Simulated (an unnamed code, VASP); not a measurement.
# TiO2 (Anatase) in two plane-wave programs, part 2 of 2

Aim: how closely do two programs agree when they are given the same cell, functional and k mesh? The structure shown is the end of the unnamed-code relaxation below.

VASP 6.6.1 and the unnamed code.

So far. Step 4 (Side by side): The largest component of a force difference here is 27 meV/Å. A gap on the mesh is an upper bound, since the band edges may lie between its points.

## 5. The unnamed code: relaxation, PBEsol

Level of this step: the unnamed code beside VASP: Kohn-Sham DFT, plane waves, PBEsol (unnamed code).

This run makes the geometry at which the two programs are then compared. The cell compared in this pair holds 69.20 Å³, against 68.68 Å³ for the pair before.

The structure compared here is the end of the unnamed-code relaxation.

The input, input.yaml:

```yaml
crystal:
  lattice:
    - [-1.9414055761, 1.9414055761, 4.6452659773]
    - [1.9414055761, -1.9414055761, 4.6452659773]
    - [1.9414055761, 1.9414055761, -4.6452659773]
  atoms:
    - { symbol: O, position: [0.2110916185, 0.2110916185, 0.0] }
    - { symbol: O, position: [0.9610916185, 0.4610916185, 0.5] }
    - { symbol: O, position: [0.5389083815, 0.0389083815, 0.5] }
    - { symbol: O, position: [0.7889083815, 0.7889083815, 0.0] }
    - { symbol: Ti, position: [0.0, 0.0, 0.0] }
    - { symbol: Ti, position: [0.75, 0.25, 0.5] }
  conventional_axes: [[0, 1, 1], [1, 0, 1], [1, 1, 0]]
kpoints:
  mp_grid: { grid: [12, 12, 12] }
hamiltonian:
  xc: pbesol
  pseudopotentials: { kind: paw, paw: { folder: soft_1 }, xc_functional: pbe }
scf:
  occupations: { method: fixed }
output:
  forces: true
  stress: true
  eigenvalues: true
relax:
  adjacent_minimum: "off"
  f_tol: 0.001
  max_steps: 60
  cell: { stress_tol: 0.01, fix: [a, b, gamma] }
```

The run is started by

```
$ dft run input.yaml --threads 4 --pin off --max-ram 16384MiB --backend cpu --events-out ev --progress --plain --runs-dir out
```

Numbers of over 12 decimals in the logs are rounded to 6 here.

What it wrote:

```text
[...]
Crystal: 6 atoms, lattice volume = 70.033 Å³
Basis set: ecut = 420 eV, 1347 PW (Γ), exchange–correlation on 80×80×80 points (8 copies of the dense FFT grid, shifted against one another)
Bands: 30, of which v1, the nominal top of the filled ones, is band 24 counted from 1 (23 counted from 0)
Symmetry: 16 space group operations
[...]
k-points: 163 of 1728
[...]
- [-1.9414055761, 1.9414055761, 4.590292]
    - [1.9414055761, -1.9414055761, 4.590292]
    - [1.9414055761, 1.9414055761, -4.590292]
  atoms:
    - { symbol: O, position: [0.212575, 0.212575, 0] }
    - { symbol: O, position: [0.962575, 0.462575, 0.500000] }
    - { symbol: O, position: [0.537425, 0.037425, 0.500000] }
    - { symbol: O, position: [0.787425, 0.787425, 0] }
    - { symbol: Ti, position: [0, 0, 0] }
    - { symbol: Ti, position: [0.750000, 0.250000, 0.500000] }
[key lines of the parts left out:]
SCF converged after 6 iterations
Free energy (F): -7199.642828 eV
Fermi energy:    6.924261 eV
P = ⅓ Tr σ = -5.8473 GPa (-58.473 kbar)
```

Run time: 40 s. Hardware: 4 threads of Arm Neoverse V1, shared host; peak memory 0.6 GiB.

## 6. VASP: single point, PBEsol, pair 2

The same cell, functional and mesh now go to VASP, with its own data sets.

The input, INCAR:

```
SYSTEM = TiO2
PREC = Accurate
ENCUT = 600
EDIFF = 1E-06
NELM = 120
ISMEAR = 0
SIGMA = 0.01
LREAL = .FALSE.
ALGO = Normal
GGA = PS
NBANDS = 30
LASPH = .TRUE.
LORBIT = 11
LWAVE = .FALSE.
LCHARG = .FALSE.
ISIF = 2
GGA_COMPAT = .FALSE.
EFERMI = MIDGAP
KPAR = 2
```

The input, POSCAR:

```
TiO2
1.0
   -1.9414055761      1.9414055761      4.5902918534
    1.9414055761     -1.9414055761      4.5902918534
    1.9414055761      1.9414055761     -4.5902918534
O Ti
4 2
Direct
    0.2125750769      0.2125750769      0.0000000000
    0.9625750769      0.4625750769      0.5000000000
    0.5374249231      0.0374249231      0.5000000000
    0.7874249231      0.7874249231      0.0000000000
    0.0000000000      0.0000000000      0.0000000000
    0.7500000000      0.2500000000      0.5000000000
```

The input, KPOINTS:

```
Automatic mesh
0
Gamma
12 12 12
0 0 0
```

Potentials, in the order of the species: O and Ti_sv (PBE family, release 64).

The run is started by

```
$ mpirun -np 2 vasp_std
```

What it wrote:

```text
[banner, memory and clock lines left out]
running    2 mpi-ranks, on    1 nodes
[...]
[... a notice as in an earlier step ...]

 LDA part: xc-table for (Slater+PW92), standard interpolation
 POSCAR, INCAR and KPOINTS ok, starting setup
[...]
entering main loop
       N       E                     dE             d eps       ncg     rms          rms(c)
DAV:   1     0.705445367338E+03    0.70545E+03   -0.26736E+04  9780   0.204E+03
DAV:   2     0.514328818157E+02   -0.65401E+03   -0.62275E+03 10366   0.576E+02
DAV:   3    -0.668225122453E+02   -0.11826E+03   -0.11550E+03 14568   0.215E+02
DAV:   4    -0.722031761393E+02   -0.53807E+01   -0.53734E+01 13932   0.479E+01
[...]
DAV:  14    -0.561241827601E+02   -0.25534E-06   -0.78301E-05 13526   0.830E-02    0.125E-02
DAV:  15    -0.561241832391E+02   -0.47902E-06   -0.13208E-05 12670   0.360E-02    0.482E-03
DAV:  16    -0.561241831661E+02    0.73013E-07   -0.47354E-07  5340   0.788E-03
   1 F= -.56124183E+02 E0= -.56124183E+02  d E =0.000000E+00
```

From OUTCAR (step 6):

```text
  Total       -3.6361836     -3.6361836      0.2593319      0.0000000     -0.0000000      0.0000000
  in kB      -84.1828349    -84.1828349      6.0039035      0.0000000     -0.0000000      0.0000000
  external PRESSURE =     -54.1205888 kB  Pullay stress =       0.0000000 kB

 POSITION                                       TOTAL-FORCE (eV/Angst)
 -----------------------------------------------------------------------------------
      0.00000      0.00000      1.95156        -0.000000      0.000000      0.030275
      0.00000      1.94141      4.24671         0.000000     -0.000000      0.030275
      0.00000      1.94141      0.34358         0.000000     -0.000000     -0.030275
      0.00000      0.00000      7.22902        -0.000000      0.000000     -0.030275
      0.00000      0.00000      0.00000        -0.000000     -0.000000      0.000000
      0.00000      1.94141      2.29515        -0.000000     -0.000000      0.000000
 -----------------------------------------------------------------------------------
    total drift:                               -0.000000      0.000000      0.000000

  FREE ENERGIE OF THE ION-ELECTRON SYSTEM (eV)
  ---------------------------------------------------
  free  energy   TOTEN  =       -56.1241831661 eV

  energy  without entropy=      -56.1241831661  energy(sigma->0) =      -56.12418317

[... 1 part as in an earlier step ...]

[... 2 further parts left out ...]
[key lines of the parts left out:]
E-fermi :   4.0549
```

The run ends at a pressure of -5.41 GPa, with forces up to 0.030 eV/Å.

## 7. Side by side

Both answers:

```
              quantity  unnamed  VASP  difference
        pressure (GPa)   -5.85  -5.41       -0.44
gap on the k mesh (eV)   1.878  1.852      +0.026
```

The largest component of a force difference here is 30 meV/Å. A gap on the mesh is an upper bound, since the band edges may lie between its points.

## 8. The unnamed code: relaxation, PBEsol

This run makes the geometry at which the two programs are then compared. The cell compared in this pair holds 69.82 Å³, against 69.20 Å³ for the pair before.

The structure compared here is the end of the unnamed-code relaxation.

input.yaml, the sections that differ from step 5:

```yaml
crystal:
  lattice:
    - [-1.9602541739, 1.9602541739, 4.5902918534]
    - [1.9602541739, -1.9602541739, 4.5902918534]
    - [1.9602541739, 1.9602541739, -4.5902918534]
  atoms:
    - { symbol: O, position: [0.2125750769, 0.2125750769, 0.0] }
    - { symbol: O, position: [0.9625750769, 0.4625750769, 0.5] }
    - { symbol: O, position: [0.5374249231, 0.0374249231, 0.5] }
    - { symbol: O, position: [0.7874249231, 0.7874249231, 0.0] }
    - { symbol: Ti, position: [0.0, 0.0, 0.0] }
    - { symbol: Ti, position: [0.75, 0.25, 0.5] }
  conventional_axes: [[0, 1, 1], [1, 0, 1], [1, 1, 0]]
# kpoints, hamiltonian, scf, output, relax: as in step 5
```

The run is started by

```
$ dft run input.yaml --threads 4 --pin off --max-ram 16384MiB --backend cpu --events-out ev --progress --plain --runs-dir out
```

What it wrote:

```text
[...]
Crystal: 6 atoms, lattice volume = 70.555 Å³
Basis set: ecut = 420 eV, 1387 PW (Γ), exchange–correlation on 72×72×72 points (8 copies of the dense FFT grid, shifted against one another)
Bands: 30, of which v1, the nominal top of the filled ones, is band 24 counted from 1 (23 counted from 0)
Symmetry: 16 space group operations
[...]
k-points: 163 of 1728
[...]
cell:  # Å, volume = 69.8189 Å³
    - [-1.9602541739, 1.9602541739, 4.542431]
    - [1.9602541739, -1.9602541739, 4.542431]
    - [1.9602541739, 1.9602541739, -4.542431]
  atoms:
    - { symbol: O, position: [0.213820, 0.213820, 0] }
    - { symbol: O, position: [0.963820, 0.463820, 0.500000] }
    - { symbol: O, position: [0.536180, 0.036180, 0.500000] }
    - { symbol: O, position: [0.786180, 0.786180, 0] }
    - { symbol: Ti, position: [0, 0, 0] }
    - { symbol: Ti, position: [0.75, 0.250000, 0.5] }
[key lines of the parts left out:]
SCF converged after 7 iterations
Free energy (F): -7199.557315 eV
Fermi energy:    6.795491 eV
P = ⅓ Tr σ = -7.7578 GPa (-77.578 kbar)
```

Elapsed: 39 s, on 4 threads of Arm Neoverse V1, shared host; peak memory 0.59 GiB.

## 9. VASP: single point, PBEsol, pair 3

The same cell, functional and mesh now go to VASP, with its own data sets.

INCAR is that of step 6.

The input, POSCAR:

```
TiO2
1.0
   -1.9602541739      1.9602541739      4.5424310223
    1.9602541739     -1.9602541739      4.5424310223
    1.9602541739      1.9602541739     -4.5424310223
O Ti
4 2
Direct
    0.2138199935      0.2138199935      0.0000000000
    0.9638199935      0.4638199935      0.5000000000
    0.5361800065      0.0361800065      0.5000000000
    0.7861800065      0.7861800065      0.0000000000
    0.0000000000      0.0000000000      0.0000000000
    0.7500000000      0.2500000000      0.5000000000
```

KPOINTS is that of step 6.

The run is started by

```
$ mpirun -np 2 vasp_std
```

What it wrote:

```text
[... set-up lines as in an earlier step ...]
 entering main loop
       N       E                     dE             d eps       ncg     rms          rms(c)
DAV:   1     0.704748758556E+03    0.70475E+03   -0.26643E+04  9780   0.203E+03
DAV:   2     0.492447047940E+02   -0.65550E+03   -0.62452E+03 10518   0.575E+02
DAV:   3    -0.667598045477E+02   -0.11600E+03   -0.11252E+03 14408   0.213E+02
DAV:   4    -0.721640871326E+02   -0.54043E+01   -0.53969E+01 14092   0.479E+01
[...]
DAV:  13    -0.560414738644E+02    0.49361E-04   -0.29289E-04 11890   0.174E-01    0.220E-02
DAV:  14    -0.560414778903E+02   -0.40258E-05   -0.40066E-05 14404   0.522E-02    0.984E-03
DAV:  15    -0.560414782904E+02   -0.40009E-06   -0.70684E-06 11314   0.262E-02
   1 F= -.56041478E+02 E0= -.56041478E+02  d E =0.000000E+00
```

Parts of OUTCAR (step 9):

```text
  Total       -4.9167830     -4.9167830      0.2873432      0.0000000      0.0000000      0.0000000
  in kB     -112.8284219   -112.8284219      6.5938400      0.0000000      0.0000000      0.0000000
  external PRESSURE =     -73.0210013 kB  Pullay stress =       0.0000000 kB

 POSITION                                       TOTAL-FORCE (eV/Angst)
 -----------------------------------------------------------------------------------
      0.00000      0.00000      1.94253         0.000000     -0.000000      0.033410
      0.00000      1.96025      4.21374        -0.000000      0.000000      0.033410
     -0.00000      1.96025      0.32869        -0.000000      0.000000     -0.033410
      0.00000      0.00000      7.14234         0.000000     -0.000000     -0.033410
      0.00000      0.00000      0.00000         0.000000      0.000000     -0.000000
      0.00000      1.96025      2.27122         0.000000      0.000000     -0.000000
 -----------------------------------------------------------------------------------
    total drift:                                0.000000      0.000000     -0.000000

  FREE ENERGIE OF THE ION-ELECTRON SYSTEM (eV)
  ---------------------------------------------------
  free  energy   TOTEN  =       -56.0414782904 eV

  energy  without entropy=      -56.0414782904  energy(sigma->0) =      -56.04147829

[... 1 part as in an earlier step ...]

[... 2 further parts left out ...]
[key lines of the parts left out:]
E-fermi :   3.9326
```

The run ends at a pressure of -7.30 GPa, with forces up to 0.033 eV/Å.

## 10. Differences

Both answers:

```
              quantity  unnamed  VASP  difference
        pressure (GPa)   -7.76  -7.30       -0.46
gap on the k mesh (eV)   1.824  1.798      +0.026
```

The largest component of a force difference here is 33 meV/Å. A gap on the mesh is an upper bound, since the band edges may lie between its points.

## 11. Summary of results

* r.m.s. force difference (single point, PBEsol, pair 1): 13 meV/Å
* r.m.s. force difference (single point, PBEsol, pair 2): 14 meV/Å
* r.m.s. force difference (single point, PBEsol, pair 3): 16 meV/Å

What this shows: The r.m.s. force difference is 16 meV/Å (single point, PBEsol, pair 3), beyond the 12 meV/Å picked in this series as the mark of a large difference. What causes the difference of the single point, PBEsol, pair 1 pair stays open here. What causes the difference of the single point, PBEsol, pair 2 pair stays open here. What causes the difference of the single point, PBEsol, pair 3 pair stays open here. 4 further pairs of this series are not shown here. Such differences can come from data sets, numerical settings and the points named under the comparisons, not from the functional's error against experiment.

[Lines on the potential files, build, host, timing and source positions are cut from VASP's logs without a mark.]

[Logs are printed without paths, hosts, clocks, repeated set-up lines and the standing remarks that a program may print on its own settings, such as how far it seeks lower states.]

[Hosts, paths, dates, database ids (printed as entryN), source tags and the programs' standing remarks are cut or masked in the printed files.]

[VASP runs that did not converge can be left out without a line of their own.]
